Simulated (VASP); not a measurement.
# Li18S5N2 (a cell with a defect) (V_S1) in VASP: single point with PBEsol

Aim: the single point of Li18S5N2 (a cell with a defect) (V_S1) with PBEsol.

All numbers are computed with VASP 6.6.1; they aren't measurements. Logs are shortened: lines on timing, memory, paths and dates and some standing lists are left out, and cuts for length are marked.

**1. The cell of the first run**

The cell holds a defect, 25 atoms: a = 7.714 Å, b = 7.714 Å, c = 7.714 Å, α = 60.00°, β = 60.00°, γ = 60.00°.

**2. Single point, PBEsol, collinear spin**

File INCAR:

```
PREC = Accurate
ENCUT = 520
EDIFF = 1E-6
ISMEAR = -1
SIGMA = 0.01
LREAL = Auto
LASPH = True
NELM = 150
ALGO = Normal
ISIF = 2
LWAVE = False
LCHARG = False
ISPIN = 2
MAGMOM = 0.01 0 0.01 0 0 0.01 0 0.01 0 0.01 0 0.01 0 0 0.01 0 0.01 0 0.02 0.02 0.02 0.02 0.07 0.3 0.3
LORBIT = 11
NUPDOWN = 1.0
GGA = PS
NELECT = 93.0
NBANDS = 69
```

File KPOINTS:

```
regular mesh
0
Gamma
  1 1 1
```

File POSCAR:

```
Li18S5N2
1.0
    0.0000000000      5.4547280200      5.4547280200
    5.4547280200      0.0000000000      5.4547280200
    5.4547280200      5.4547280200      0.0000000000
Li S N
18 5 2
Direct
    0.1017862101      0.6756757792      0.1275271381
    0.6301041817      0.1732096612      0.6127994176
    0.1229545521      0.0930616706      0.1062239766
    0.6085857944      0.5820741648      0.6339584439
    0.3815476060      0.3798491765      0.4060049472
    0.9043939977      0.8829386877      0.8805192213
    0.4017129454      0.8310312352      0.3864558628
    0.8775965076      0.3296158408      0.9084365779
    0.3258947900      0.8871600522      0.8791685565
    0.8258679045      0.4095082755      0.3821997862
    0.0779256490      0.1344957031      0.6724927297
    0.5884881946      0.6062942317      0.1761055337
    0.2366867700      0.2603686308      0.2379706231
    0.7548353521      0.7375804552      0.7637560456
    0.1703347342      0.6289030225      0.5928768584
    0.6691961369      0.1137830902      0.0815040412
    0.3779003780      0.3814374742      0.8289424748
    0.8745936538      0.9059733299      0.3310850819
    0.0120430571      0.0160587725      0.4846355669
    0.4816676530      0.4871607802      0.0151406273
   -0.0187913946      0.5166558910      0.5150775292
    0.5103217426     -0.0136524452     -0.0137427857
   -0.0038257560      0.5009499164      0.0002482486
   -0.0059412742      0.0031746206     -0.0020305947
    0.4983935373      0.4988470508      0.5027654606
```

Potentials or basis: VASP PAW PBE potentials, release 64 (Li_sv, S, N).

On the command line:

```
$ cat potpaw_PBE.64/Li_sv/POTCAR potpaw_PBE.64/S/POTCAR potpaw_PBE.64/N/POTCAR > POTCAR
$ mpirun -np 1 vasp_gam > vasp.out
```

OUTCAR:

```text
PREC = Accurate
   ENCUT = 520
   EDIFF = 1E-6
   ISMEAR = -1
   LREAL = Auto
   LASPH = True
   NELM = 150
   ISIF = 2
   ISPIN = 2
   LORBIT = 11
   NUPDOWN = 1.0
   GGA = PS
   NELECT = 93.0

 ion  position               nearest neighbor table
   1  0.102  0.676  0.128-  24 2.07  18 2.37   9 2.39  20 2.43   6 2.43  21 2.45  23 2.58
   2  0.630  0.173  0.613-  25 2.06  17 2.34  10 2.36  22 2.40  19 2.42   5 2.49
   3  0.123  0.093  0.106-  24 2.07   9 2.37  18 2.39  19 2.43   8 2.43  22 2.45  23 2.58
   4  0.609  0.582  0.634-  25 2.05  10 2.33  17 2.36  21 2.39  20 2.41   7 2.49
   5  0.382  0.380  0.406-  25 2.10  12 2.37  15 2.39  20 2.49   2 2.49  21 2.53
   6  0.904  0.883  0.881-  24 2.07  11 2.34  16 2.36  23 2.43   1 2.43  19 2.50  22 2.51  14 2.60
[... 4 lines left out ...]
   9  0.326  0.887  0.879-  24 2.09   3 2.37   1 2.39  22 2.49  11 2.49  20 2.53
  10  0.826  0.410  0.382-  25 2.07   4 2.33   2 2.36  23 2.43  12 2.43  21 2.50  19 2.51  13 2.59

  11  0.078  0.134  0.672-  24 2.06   6 2.34   8 2.36  19 2.39  21 2.42   9 2.49
  12  0.588  0.606  0.176-  25 2.06   5 2.37   7 2.39  10 2.43  22 2.43  20 2.45  23 2.58
  13  0.237  0.260  0.238-  19 2.56  20 2.58  17 2.58  10 2.59  23 2.61
  14  0.755  0.738  0.764-  21 2.56   8 2.57  22 2.57   6 2.60  23 2.61
  15  0.170  0.629  0.593-  25 2.07   7 2.37   5 2.39  21 2.43  17 2.43  19 2.45  23 2.58
  16  0.669  0.114  0.082-  24 2.05   8 2.33   6 2.36  20 2.40  22 2.42  18 2.49
  17  0.378  0.381  0.829-  25 2.06   2 2.34   4 2.36  23 2.42  15 2.43  22 2.50  20 2.52  13 2.58

  18  0.875  0.906  0.331-  24 2.10   1 2.37   3 2.39  21 2.48  16 2.49  19 2.53
  19  0.012  0.016  0.485-  11 2.39   2 2.42   3 2.43  15 2.45   7 2.48   6 2.50  10 2.51  18 2.53
                            13 2.56
  20  0.482  0.487  0.015-  16 2.40   4 2.41   1 2.43  12 2.45   5 2.49   8 2.50  17 2.52   9 2.53
                            13 2.58
  21  0.981  0.517  0.515-   4 2.39  11 2.42  15 2.43   1 2.45  18 2.48  10 2.50   8 2.51   5 2.53
                            14 2.56
  22  0.510  0.986  0.986-   2 2.40  16 2.42  12 2.43   3 2.45   9 2.49  17 2.50   6 2.51   7 2.53
                            14 2.57
  23  0.996  0.501  0.000-   8 2.42  17 2.42  10 2.43   6 2.43  15 2.58   1 2.58  12 2.58   3 2.58
                            14 2.61  13 2.61
  24  0.994  0.003  0.998-  16 2.05  11 2.06   8 2.06   3 2.07   6 2.07   1 2.07   9 2.09  18 2.10

  25  0.498  0.499  0.503-   4 2.05  17 2.06   2 2.06  12 2.06  10 2.07  15 2.07   7 2.09   5 2.10

  LATTYP: Found a face centered cubic cell.
 ALAT       =    10.9094560400

  Lattice vectors:

 A1 = (   0.0000000000,   5.4547280200,   5.4547280200)
 A2 = (   5.4547280200,   0.0000000000,   5.4547280200)
 A3 = (   5.4547280200,   5.4547280200,   0.0000000000)

Analysis of symmetry for initial positions (statically):
=====================================================================
 Subroutine PRICEL returns:
 Original cell was already a primitive cell.

 Routine SETGRP: Setting up the symmetry group for a
 face centered cubic supercell.

 Subroutine GETGRP returns: Found  1 space group operations
 (whereof  1 operations were pure point group operations)
 out of a pool of 48 trial point group operations.

The static configuration has the point symmetry C_1 .

Analysis of symmetry for dynamics (positions and initial velocities):
=====================================================================
 Subroutine PRICEL returns:
 Original cell was already a primitive cell.

 Routine SETGRP: Setting up the symmetry group for a
 face centered cubic supercell.

 Subroutine GETGRP returns: Found  1 space group operations
 (whereof  1 operations were pure point group operations)
 out of a pool of 48 trial point group operations.

The dynamic configuration has the point symmetry C_1 .

Analysis of structural, dynamic, and magnetic symmetry:
=====================================================================
 Subroutine PRICEL returns:
 Original cell was already a primitive cell.

 Routine SETGRP: Setting up the symmetry group for a
 face centered cubic supercell.

 Subroutine GETGRP returns: Found  1 space group operations
 (whereof  1 operations were pure point group operations)
 out of a pool of 48 trial point group operations.

The overall configuration has the point symmetry C_1 .

 Subroutine INISYM returns: Found  1 space group operations
 (whereof  1 operations are pure point group operations),
 and found     1 'primitive' translations

[... 108 lines left out ...]
   ISTART =      0    job   : 0-new  1-cont  2-samecut
   ICHARG =      2    charge: 1-file 2-atom 10-const
   ISPIN  =      2    spin polarized calculation?
   LNONCOLLINEAR =      F non collinear calculations
   LSORBIT =      F    spin-orbit coupling
   LASPH  =      T    aspherical Exc in radial PAW
   ENCUT  =  520.0 eV  38.22 Ry    6.18 a.u.  14.34 14.34 14.34*2*pi/ulx,y,z
   NELM   =    150;   NELMIN=  2; NELMDL= -5     # of ELM steps
   EDIFF  = 0.1E-05   stopping-criterion for ELM
   LREAL  =      T    real-space projection
   EDIFFG = 0.1E-04   stopping-criterion for IOM
   NSW    =      0    number of steps for IOM
   IBRION =     -1    ionic relax: 0-MD 1-quasi-New 2-CG
   NFREE  =      0    steps in history (QN), initial steepest desc. (CG)
   ISIF   =      2    stress and relaxation
   ISYM   =      2    0-nonsym 1-usesym 2-fastsym
   POTIM  = 0.5000    time-step for ionic-motion
   TEBEG  =    0.0;   TEEND  =   0.0 temperature during run
   PSTRESS=    0.0 pullay stress
   NELECT =      93.0000    total number of electrons
   NUPDOWN=       1.0000    fix difference up-down
   EMIN   =  10.00;   EMAX   =-10.00  energy-range for DOS
   EFERMI =   0.00;   METHOD = LEGACY
   ISMEAR =    -1;   SIGMA  =   0.01  broadening in eV -4-tet -1-fermi 0-gaus
   EFERMI_NEDOS =   21; number of points for ismear=-14 and -15
   IALGO  =     38    algorithm
   IMIX   =      4    mixing-type and parameters
     AMIX     =   0.40;   BMIX     =  1.00
     AMIX_MAG =   1.60;   BMIX_MAG =  1.00
  volume/ion in A,a.u.               =      12.98        87.62
  Fermi-wavevector in a.u.,A,eV,Ry     =   1.079243  2.039474 15.847606  1.164766
  Thomas-Fermi vector in A             =   2.215203
   LORBIT       =     11    0 simple, 1 ext, 2 COOP (PROOUT), +10 PAW based schemes
   GGA     = PS    functional components
   LHFCALC =     F    Hartree Fock is set to
   AEXX    =    0.0000 exact exchange contribution
   IVDW    =     0    specifies the selected vdW correction
   LEPSILON=     F    determine dielectric tensor
   LRPA    =     F    only Hartree local field effects (RPA)
 spin polarized calculation
  energy-cutoff  :      520.00
  volume of cell :      324.60
 maximum number of plane-waves:      4401
 NGX is ok and might be reduce to    60
   NGX = 29   NGY = 29   NGZ = 29

 number of electron      92.9999999 magnetization       0.9999966

 Free energy of the ion-electron system (eV)
  ---------------------------------------------------
  ext. energy  EPLUGINS =         0.00000000
  ---------------------------------------------------
  free energy    TOTEN  =       -97.24137790 eV

  energy without entropy =      -97.24078655  energy(sigma->0) =      -97.24108223

 E-fermi :   2.7690     XC(G=0):  -8.7189

 val. band max:        2.7142218479   @ k =   0.0000   0.0000   0.0000
 cond. band min:       2.8232490592   @ k =   0.0000   0.0000   0.0000
 fundamental gap:      0.1090272113
 Fermi energy:         3.1234930586

 spin component 1

 k-point     1 :       0.0000    0.0000    0.0000
  band No.  band energies     occupation
      1     -43.1982      1.00000
      2     -43.1975      1.00000
      3     -41.9315      1.00000
      4     -41.9281      1.00000
      5     -41.9195      1.00000
      6     -41.9163      1.00000
[... 50 lines left out ...]
     57       7.6990      0.00000
     58       8.1652      0.00000
 Fermi energy:         2.7689511715

 spin component 2

 k-point     1 :       0.0000    0.0000    0.0000
  band No.  band energies     occupation
      1     -43.1790      1.00000
      2     -43.1784      1.00000
      3     -41.9021      1.00000
      4     -41.8985      1.00000
      5     -41.8899      1.00000
      6     -41.8870      1.00000
[... 50 lines left out ...]
     57       7.7160      0.00000
     58       8.2417      0.00000
 [bands above 58 left out]

------------------------ aborting loop because EDIFF is reached ----------------------------------------

  FORCE on cell =-STRESS in cart. coord.  units (eV):
  Direction    XX          YY          ZZ          XY          YZ          ZX
  --------------------------------------------------------------------------------------
  -------------------------------------------------------------------------------------
  Total       -0.9594065     -2.2106638     -0.9771615      0.0017212     -0.0125094     -0.0042175
  in kB       -4.7354791    -10.9114879     -4.8231151      0.0084958     -0.0617444     -0.0208168
  external PRESSURE =      -6.8233607 kB  Pullay stress =       0.0000000 kB

 VOLUME and BASIS-vectors are now :
 -----------------------------------------------------------------------------
  energy-cutoff  :      520.00
  volume of cell :      324.60
      direct lattice vectors                 reciprocal lattice vectors
     0.000000000  5.454728020  5.454728020    -0.091663599  0.091663599  0.091663599
     5.454728020  0.000000000  5.454728020     0.091663599 -0.091663599  0.091663599
     5.454728020  5.454728020  0.000000000     0.091663599  0.091663599 -0.091663599

 POSITION                                       TOTAL-FORCE (eV/Angst)
 -----------------------------------------------------------------------------------
      4.38125      1.25084      4.24084         0.005628     -0.365579      0.023120
      4.28747      6.77970      4.38186         0.359924     -0.023724      0.375651
      1.08705      1.25011      1.17831        -0.012706     -0.366906     -0.027738
      6.63313      6.77774      6.49473        -0.361561     -0.026099     -0.373029
      4.28662      4.29588      4.15321         0.376917     -0.024406      0.388601
      9.61918      9.73622      9.74941         0.044952      0.395315     -0.021754
[... 17 lines left out ...]
      5.46097     10.86597      5.43964         0.007747     -0.089441      0.011366
      5.46352      5.46105      5.43968        -0.005393      0.088142      0.000936
 -----------------------------------------------------------------------------------
    total drift:                                0.004749     -0.006529     -0.014013

  FREE ENERGIE OF THE ION-ELECTRON SYSTEM (eV)
  ---------------------------------------------------
  free  energy   TOTEN  =       -97.2413779047 eV

  energy  without entropy=      -97.2407865460  energy(sigma->0) =      -97.24108223

 total charge

# of ion       s       p       d       tot
------------------------------------------
    1        2.023   0.080   0.000   2.103
    2        2.027   0.083   0.000   2.111
    3        2.023   0.081   0.000   2.104
    4        2.028   0.084   0.000   2.112
    5        2.025   0.070   0.000   2.095
    6        2.024   0.082   0.000   2.106
[... 17 lines left out ...]
   24        1.194   2.412   0.000   3.606
   25        1.194   2.412   0.000   3.606
--------------------------------------------------
tot         45.184  18.817   0.000  64.002

 magnetization (x)

# of ion       s       p       d       tot
------------------------------------------
    1        0.000   0.000   0.000   0.000
    2        0.003   0.006   0.000   0.009
    3        0.000   0.000   0.000   0.000
    4        0.003   0.006   0.000   0.009
    5        0.005   0.007   0.000   0.012
    6        0.000   0.000   0.000   0.000
[... 17 lines left out ...]
   24        0.000  -0.015   0.000  -0.014
   25        0.000  -0.015   0.000  -0.015
--------------------------------------------------
tot          0.048   0.003   0.000   0.051
```

Run time: 3.6 min. Hardware: 1 thread of Intel Xeon Platinum 8259CL at 2.50GHz (Skylake/Cascade Lake), shared host; peak memory 0.61 GiB.

What came out:

| Quantity | Value |
| --- | --- |
| Free energy | -97.2414 eV |
| Largest force | 0.545 eV/Å |
| Net moment | 1.00 μB per cell |
| Valence electrons inside the program's atomic spheres | Li 2.10, 2.11, 2.07; S 3.80; N 3.61 |

Forces in eV/Å, atoms in the order of the input:
```
Li   0.006 -0.366  0.023
Li   0.360 -0.024  0.376
Li  -0.013 -0.367 -0.028
Li  -0.362 -0.026 -0.373
Li   0.377 -0.024  0.389
Li   0.045  0.395 -0.022
Li  -0.377 -0.027 -0.393
Li  -0.047  0.395  0.019
Li   0.384  0.030 -0.382
Li  -0.020 -0.394 -0.054
Li   0.370  0.023 -0.366
Li   0.025  0.361 -0.011
Li  -0.004 -0.483 -0.003
Li  -0.002  0.481 -0.005
Li  -0.025  0.365  0.008
Li  -0.374  0.025  0.358
Li   0.028 -0.393  0.051
Li  -0.391  0.027  0.374
S   -0.032  0.176  0.207
S    0.021  0.141 -0.166
S    0.199 -0.169  0.019
S   -0.173 -0.147 -0.039
S    0.003  0.001  0.005
N    0.008 -0.089  0.011
N   -0.005  0.088  0.001
```

Caveat: the k points lie up to 1.00 Å⁻¹ apart; the cell carries a net charge on a neutralising background, which shifts energy and pressure; the cell is charged against a uniform background, so pressure and absolute levels hang on convention; the cutoff is under 1.25 times the usual one of these potentials, so pressure, stress and relaxed cells hold a basis-set (Pulay) error; the PAW data sets were made with another functional, which shifts forces and pressure a little; the total moment is fixed, so each spin has its own Fermi level.
